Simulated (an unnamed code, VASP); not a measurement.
# WN2 in two plane-wave programs

Aim: how closely do two programs agree when they are given the same cell, functional and k mesh? The cell is taken from a series of VASP runs on this material, whose earlier steps may have relaxed, scaled or displaced it; both programs get it as it stands.

Main program and level: unnamed code; plane waves, with VASP 6.6.1 beside it; zone-centre phonons at LDA.

### Step 1. The starting structure

The structure is hexagonal, space group P-6m2 (No. 187). The conventional cell has a = 2.916 Å, b = 2.916 Å, c = 3.901 Å, α = 90.00°, β = 90.00°, γ = 120.00°. Nearest to W lie 6 N at 2.09 Å. Nearest to N lie 1 N at 1.41 Å and 3 W at 2.09 Å. Farther neighbours and most contacts between anions are not listed.

### Step 2. VASP: zone-centre phonons, LDA

Second derivatives magnify differences that forces hide, and they need a tight electronic threshold.

Lines of VASP's logs that name or quote its potential files are left out.

File INCAR:

```
SYSTEM = WN2
PREC = Accurate
ENCUT = 520
EDIFF = 1E-08
NELM = 100
ISMEAR = 0
SIGMA = 0.02
LREAL = .FALSE.
ALGO = Normal
GGA = CA
NBANDS = 14
LASPH = .TRUE.
LORBIT = 11
LWAVE = .FALSE.
LCHARG = .FALSE.
KPAR = 4
IBRION = 8
LEPSILON = .TRUE.
```

File POSCAR:

```
WN2
1.0
    2.9164120520      0.0000000000      0.0000000000
   -1.4582060260      2.5256869250      0.0000000000
    0.0000000000      0.0000000000      3.9011090000
W N
1 2
Direct
    0.6666666670      0.3333333330      0.5000000000
    0.0000000000      0.0000000000      0.8186871554
    0.0000000000      0.0000000000      0.1813128446
```

File KPOINTS:

```
Automatic mesh
0
Gamma
16 16 10
0 0 0
```

The projector-augmented-wave data sets are W and N (LDA family, release 64).

Started as:

```bash
> mpirun -np 4 vasp_std
```

Numbers of over 12 decimals in the logs are rounded to 6 here.

Output:

```text
[banner, memory and clock lines left out]
running    4 mpi-ranks, on    1 nodes
 distrk:  each k-point on    1 cores,    4 groups
 distr:  one band on    1 cores,    1 groups

 POSCAR found type information on POSCAR W N
 POSCAR found :  2 types and       3 ions
 LDA part: xc-table for (Slater(with rela. corr.)+CA(PZ))
 , standard interpolation
 POSCAR, INCAR and KPOINTS ok, starting setup
 FFT: planning ... GRIDC
 FFT: planning ... GRID_SOFT
 FFT: planning ... GRID
 WAVECAR not read
 entering main loop
       N       E                     dE             d eps       ncg     rms          rms(c)
DAV:   1     0.495139266534E+02    0.49514E+02   -0.78677E+03  5048   0.107E+03
DAV:   2    -0.339666349008E+02   -0.83481E+02   -0.76071E+02  6642   0.240E+02
DAV:   3    -0.374258691290E+02   -0.34592E+01   -0.34165E+01  6164   0.471E+01
DAV:   4    -0.374504472243E+02   -0.24578E-01   -0.24561E-01  5926   0.420E+00
DAV:   5    -0.374507103907E+02   -0.26317E-03   -0.26312E-03  6024   0.360E-01    0.369E+01
DAV:   6    -0.344169356664E+02    0.30338E+01   -0.88164E+00  5994   0.274E+01    0.120E+01
DAV:   7    -0.340810403991E+02    0.33590E+00   -0.12929E+00  5984   0.121E+01    0.115E+01
DAV:   8    -0.339947762616E+02    0.86264E-01   -0.18125E-01  6264   0.440E+00    0.186E+00
DAV:   9    -0.339890061715E+02    0.57701E-02   -0.23844E-02  5868   0.141E+00    0.692E-01
DAV:  10    -0.339886801648E+02    0.32601E-03   -0.15180E-03  6432   0.302E-01    0.684E-02
DAV:  11    -0.339886796821E+02    0.48266E-06   -0.55532E-05  5952   0.589E-02    0.495E-02
DAV:  12    -0.339886803185E+02   -0.63637E-06   -0.66476E-06  6576   0.215E-02    0.270E-03
DAV:  13    -0.339886802403E+02    0.78203E-07   -0.53502E-07  5802   0.696E-03    0.301E-03
DAV:  14    -0.339886802421E+02   -0.18088E-08   -0.42954E-08  6582   0.172E-03
   1 F= -.33988680E+02 E0= -.33988680E+02  d E =-.298066E-29
 Linear response reoptimize wavefunctions to high precision
DAV:   1    -0.339886802422E+02   -0.14052E-09   -0.14150E-09  4504   0.427E-04
DAV:   2    -0.339886802422E+02   -0.30468E-10   -0.35863E-10  2682   0.189E-04
 Linear response G [H, r] |phi>, progress :
  Direction:   1
       N       E                     dE             d eps       ncg     rms
RMM:   1    -0.752474125589E+02   -0.75247E+02    0.17883E+01 12419   0.824E+01
RMM:   2    -0.722027936425E+02    0.30446E+01   -0.51845E+00  8205   0.198E+01
RMM:   3    -0.722407404035E+02   -0.37947E-01   -0.58366E-02  8313   0.160E+00
RMM:   4    -0.722415322655E+02   -0.79186E-03   -0.12844E-03  8512   0.238E-01
RMM:   5    -0.722415476380E+02   -0.15372E-04   -0.26492E-05  8525   0.330E-02
RMM:   6    -0.722415485344E+02   -0.89640E-06    0.23139E-06  8562   0.549E-03
RMM:   7    -0.722415488170E+02   -0.28262E-06    0.62678E-07  8068   0.891E-04
RMM:   8    -0.722415488642E+02   -0.47201E-07    0.13291E-07  6468   0.188E-04
RMM:   9    -0.722415489177E+02   -0.53560E-07    0.40961E-06  5251   0.779E-05
RMM:  10    -0.722415489207E+02   -0.29717E-08   -0.10833E-06  4490   0.679E-05
RMM:  11    -0.722415489205E+02    0.24403E-09    0.82257E-07  4293   0.680E-05
RMM:  12    -0.722415489205E+02    0.65654E-11   -0.56797E-07  3099   0.674E-05
RMM:  13    -0.722415489203E+02    0.18494E-09    0.53731E-07  2386   0.672E-05
 Linear response G [H, r] |phi>, progress :
  Direction:   2
       N       E                     dE             d eps       ncg     rms
RMM:   1    -0.749759929273E+02   -0.74976E+02   -0.52942E+00 12195   0.815E+01
RMM:   2    -0.713028750037E+02    0.36731E+01   -0.46456E+00  8026   0.191E+01
RMM:   3    -0.713381928687E+02   -0.35318E-01   -0.50875E-02  8291   0.149E+00
RMM:   4    -0.713389850755E+02   -0.79221E-03   -0.71710E-04  8500   0.216E-01
RMM:   5    -0.713390301342E+02   -0.45059E-04    0.27107E-05  8583   0.291E-02
RMM:   6    -0.713390346748E+02   -0.45406E-05    0.12518E-05  8548   0.468E-03
RMM:   7    -0.713390357322E+02   -0.10574E-05    0.30225E-06  7913   0.741E-04
RMM:   8    -0.713390360036E+02   -0.27137E-06   -0.11634E-08  6255   0.161E-04
RMM:   9    -0.713390360017E+02    0.18767E-08    0.47473E-06  5189   0.745E-05
RMM:  10    -0.713390360315E+02   -0.29778E-07   -0.32977E-06  4493   0.688E-05
RMM:  11    -0.713390360362E+02   -0.46826E-08    0.19014E-06  4382   0.694E-05
RMM:  12    -0.713390360353E+02    0.87648E-09   -0.12385E-06  3188   0.683E-05
 Linear response G [H, r] |phi>, progress :
  Direction:   3
       N       E                     dE             d eps       ncg     rms
RMM:   1    -0.857385947656E+02   -0.85739E+02   -0.85923E+01 13466   0.765E+01
RMM:   2    -0.718614828484E+02    0.13877E+02   -0.63099E+00  8042   0.207E+01
RMM:   3    -0.718798154304E+02   -0.18333E-01   -0.83193E-02  8390   0.148E+00
RMM:   4    -0.718795127018E+02    0.30273E-03   -0.52411E-03  8603   0.187E-01
RMM:   5    -0.718792623161E+02    0.25039E-03   -0.15575E-03  8648   0.252E-02
RMM:   6    -0.718791327026E+02    0.12961E-03   -0.21885E-04  8542   0.407E-03
[...]
RMM:   6    -0.887313550211E+00    0.91935E-08   -0.67999E-08  5974   0.286E-04
 change of polarisation eV/A/(eV/A) component  3 :    -0.262    -0.327     1.775
 dielectric tensor                  component  3 :    -1.652    -2.056    12.175
 Linear response to external field, progress :
  Direction:   1
[...]
RMM:   5    -0.822087927205E+00   -0.11234E-01   -0.70907E-03 12033   0.566E-01    0.659E-02
RMM:   6    -0.822897392009E+00   -0.80946E-03   -0.22986E-04 12317   0.107E-01    0.204E-02
RMM:   7    -0.823389630492E+00   -0.49224E-03   -0.18520E-05 12422   0.204E-02    0.402E-03
RMM:   8    -0.823406649076E+00   -0.17019E-04   -0.19304E-06 12944   0.397E-03    0.915E-04
RMM:   9    -0.823409611666E+00   -0.29626E-05    0.29916E-07 12693   0.940E-04    0.179E-04
RMM:  10    -0.823410923507E+00   -0.13118E-05   -0.21362E-07 12585   0.275E-04    0.104E-04
RMM:  11    -0.823411946051E+00   -0.10225E-05    0.20926E-08 10261   0.100E-04    0.120E-05
RMM:  12    -0.823411828729E+00    0.11732E-06   -0.16205E-08  5143   0.253E-05    0.370E-06
 change of polarisation eV/A/(eV/A) component  3 :    -0.079    -0.339     1.593
 dielectric tensor                  component  3 :    -0.496    -2.134    11.031
 Linear response DOF=           4
 Linear response progress:
  Degree of freedom:   1/  4
       N       E                     dE             d eps       ncg     rms          rms(c)
RMM:   1    -0.109403170573E+00   -0.10940E+00   -0.91318E-02 46491   0.189E+00
RMM:   2    -0.104626220346E+00    0.47770E-02   -0.28490E-03 33258   0.404E-01    0.285E-01
RMM:   3    -0.103870350012E+00    0.75587E-03   -0.24621E-04 34785   0.101E-01    0.171E-01
RMM:   4    -0.103607852048E+00    0.26250E-03   -0.42375E-04 34203   0.130E-01    0.196E-02
RMM:   5    -0.103652950123E+00   -0.45098E-04   -0.88597E-06 36558   0.149E-02    0.302E-03
RMM:   6    -0.103658547171E+00   -0.55970E-05   -0.23405E-07 36385   0.147E-03    0.790E-04
RMM:   7    -0.103659541858E+00   -0.99469E-06   -0.41672E-08 37603   0.745E-04    0.118E-04
RMM:   8    -0.103659320881E+00    0.22098E-06   -0.71141E-08 37551   0.109E-04    0.486E-05
RMM:   9    -0.103659151374E+00    0.16951E-06   -0.74815E-08 38336   0.446E-05    0.739E-06
RMM:  10    -0.103659144354E+00    0.70197E-08   -0.25563E-08 37141   0.825E-06    0.373E-06
 first order change of Fermi-energy   0.40970E-04
 force on displaced ion       1 direction 1 : -27.572  -0.000   0.000
 Born effective charge ion    1 direction 1 :   0.340   0.001   0.000
 Linear response progress:
  Degree of freedom:   2/  4
       N       E                     dE             d eps       ncg     rms          rms(c)
RMM:   1    -0.131123814506E+00   -0.13112E+00   -0.16025E-02 18146   0.220E+00
RMM:   2    -0.125053095174E+00    0.60707E-02   -0.41913E-03 11306   0.520E-01    0.224E-01
RMM:   3    -0.123617997080E+00    0.14351E-02   -0.15903E-03 11428   0.262E-01    0.107E-01
RMM:   4    -0.123310932996E+00    0.30706E-03   -0.31309E-04 11891   0.979E-02    0.582E-02
RMM:   5    -0.123309548945E+00    0.13841E-05   -0.20836E-04 11879   0.878E-02    0.146E-02
RMM:   6    -0.123408714887E+00   -0.99166E-04   -0.43091E-06 12470   0.138E-02    0.107E-03
RMM:   7    -0.123410443620E+00   -0.17287E-05    0.28948E-07 12497   0.174E-03    0.586E-04
RMM:   8    -0.123410238518E+00    0.20510E-06    0.45140E-07 12921   0.454E-04    0.710E-05
RMM:   9    -0.123410416843E+00   -0.17832E-06    0.61522E-08 12682   0.981E-05    0.297E-05
RMM:  10    -0.123410474069E+00   -0.57226E-07    0.28747E-08 12811   0.488E-05    0.125E-05
RMM:  11    -0.123410422370E+00    0.51699E-07    0.23058E-08 12829   0.193E-05    0.295E-06
RMM:  12    -0.123410423144E+00   -0.77365E-09    0.86666E-09 12301   0.429E-06    0.768E-07
 first order change of Fermi-energy  -0.81602E-04
 force on displaced ion       1 direction 3 :   0.000  -0.000 -48.243
 Born effective charge ion    1 direction 3 :   0.000  -0.000  -0.500
 Linear response progress:
  Degree of freedom:   3/  4
       N       E                     dE             d eps       ncg     rms          rms(c)
RMM:   1    -0.230818632146E+00   -0.23082E+00    0.84127E-02 79307   0.325E+00
RMM:   2    -0.224347463223E+00    0.64712E-02   -0.55988E-03 56325   0.594E-01    0.235E-01
RMM:   3    -0.225257607733E+00   -0.91014E-03   -0.32416E-04 54186   0.125E-01    0.134E-01
RMM:   4    -0.226557932516E+00   -0.13003E-02   -0.23205E-04 51130   0.107E-01    0.245E-02
RMM:   5    -0.226539969653E+00    0.17963E-04   -0.84209E-06 59666   0.226E-02    0.221E-03
RMM:   6    -0.226536640531E+00    0.33291E-05   -0.28852E-07 62693   0.225E-03    0.854E-04
RMM:   7    -0.226534483981E+00    0.21565E-05   -0.20450E-07 61447   0.588E-04    0.157E-04
RMM:   8    -0.226534351023E+00    0.13296E-06    0.15556E-08 62373   0.117E-04    0.412E-05
RMM:   9    -0.226534113773E+00    0.23725E-06    0.26927E-08 62552   0.388E-05    0.783E-06
RMM:  10    -0.226534093049E+00    0.20723E-07    0.69108E-09 63538   0.853E-06    0.370E-06
RMM:  11    -0.226534092817E+00    0.23202E-09    0.13653E-09 55971   0.342E-06    0.795E-07
 first order change of Fermi-energy  -0.49119E-05
 force on displaced ion       2 direction 1 : -17.441   0.000   0.000
 Born effective charge ion    2 direction 1 :  -0.170  -0.000   0.000
 Linear response progress:
  Degree of freedom:   4/  4
       N       E                     dE             d eps       ncg     rms          rms(c)
RMM:   1    -0.232160384616E+00   -0.23216E+00    0.27849E-01 16885   0.350E+00
RMM:   2    -0.229295553732E+00    0.28648E-02   -0.66729E-03 11723   0.676E-01    0.507E-01
RMM:   3    -0.229774417009E+00   -0.47886E-03   -0.16458E-03 12071   0.250E-01    0.352E-01
RMM:   4    -0.230214342558E+00   -0.43993E-03   -0.21319E-04 11966   0.916E-02    0.152E-01
RMM:   5    -0.230843868689E+00   -0.62953E-03   -0.11131E-04 11637   0.730E-02    0.144E-02
RMM:   6    -0.230761568241E+00    0.82300E-04   -0.38171E-06 12332   0.138E-02    0.524E-03
RMM:   7    -0.230745037284E+00    0.16531E-04   -0.24011E-07 12416   0.305E-03    0.186E-03
RMM:   8    -0.230740575425E+00    0.44619E-05   -0.83514E-08 12430   0.171E-03    0.560E-04
RMM:   9    -0.230740512703E+00    0.62723E-07    0.50251E-08 12632   0.488E-04    0.150E-04
RMM:  10    -0.230740239011E+00    0.27369E-06   -0.95073E-10 12903   0.990E-05    0.117E-05
RMM:  11    -0.230740217829E+00    0.21182E-07   -0.24831E-09 13072   0.179E-05    0.485E-06
RMM:  12    -0.230740247911E+00   -0.30082E-07   -0.29830E-10 12522   0.598E-06    0.220E-06
RMM:  13    -0.230740246362E+00    0.15484E-08    0.12317E-10  8040   0.118E-06    0.430E-07
 first order change of Fermi-energy  -0.29968E+01
 force on displaced ion       2 direction 3 :   0.000   0.000 -41.156
 Born effective charge ion    2 direction 3 :   0.000   0.000   0.250
 Born effective charges drift removed
 Linear response finished
```

[end of part 1 of 2]

[Lines on the potential files, build, host, timing and source positions are cut from VASP's logs without a mark.]

[Logs are printed without paths, hosts, clocks, repeated set-up lines and the standing remarks that a program may print on its own settings, such as how far it seeks lower states.]

[Hosts, paths, dates, database ids (printed as entryN), source tags and the programs' standing remarks are cut or masked in the printed files.]
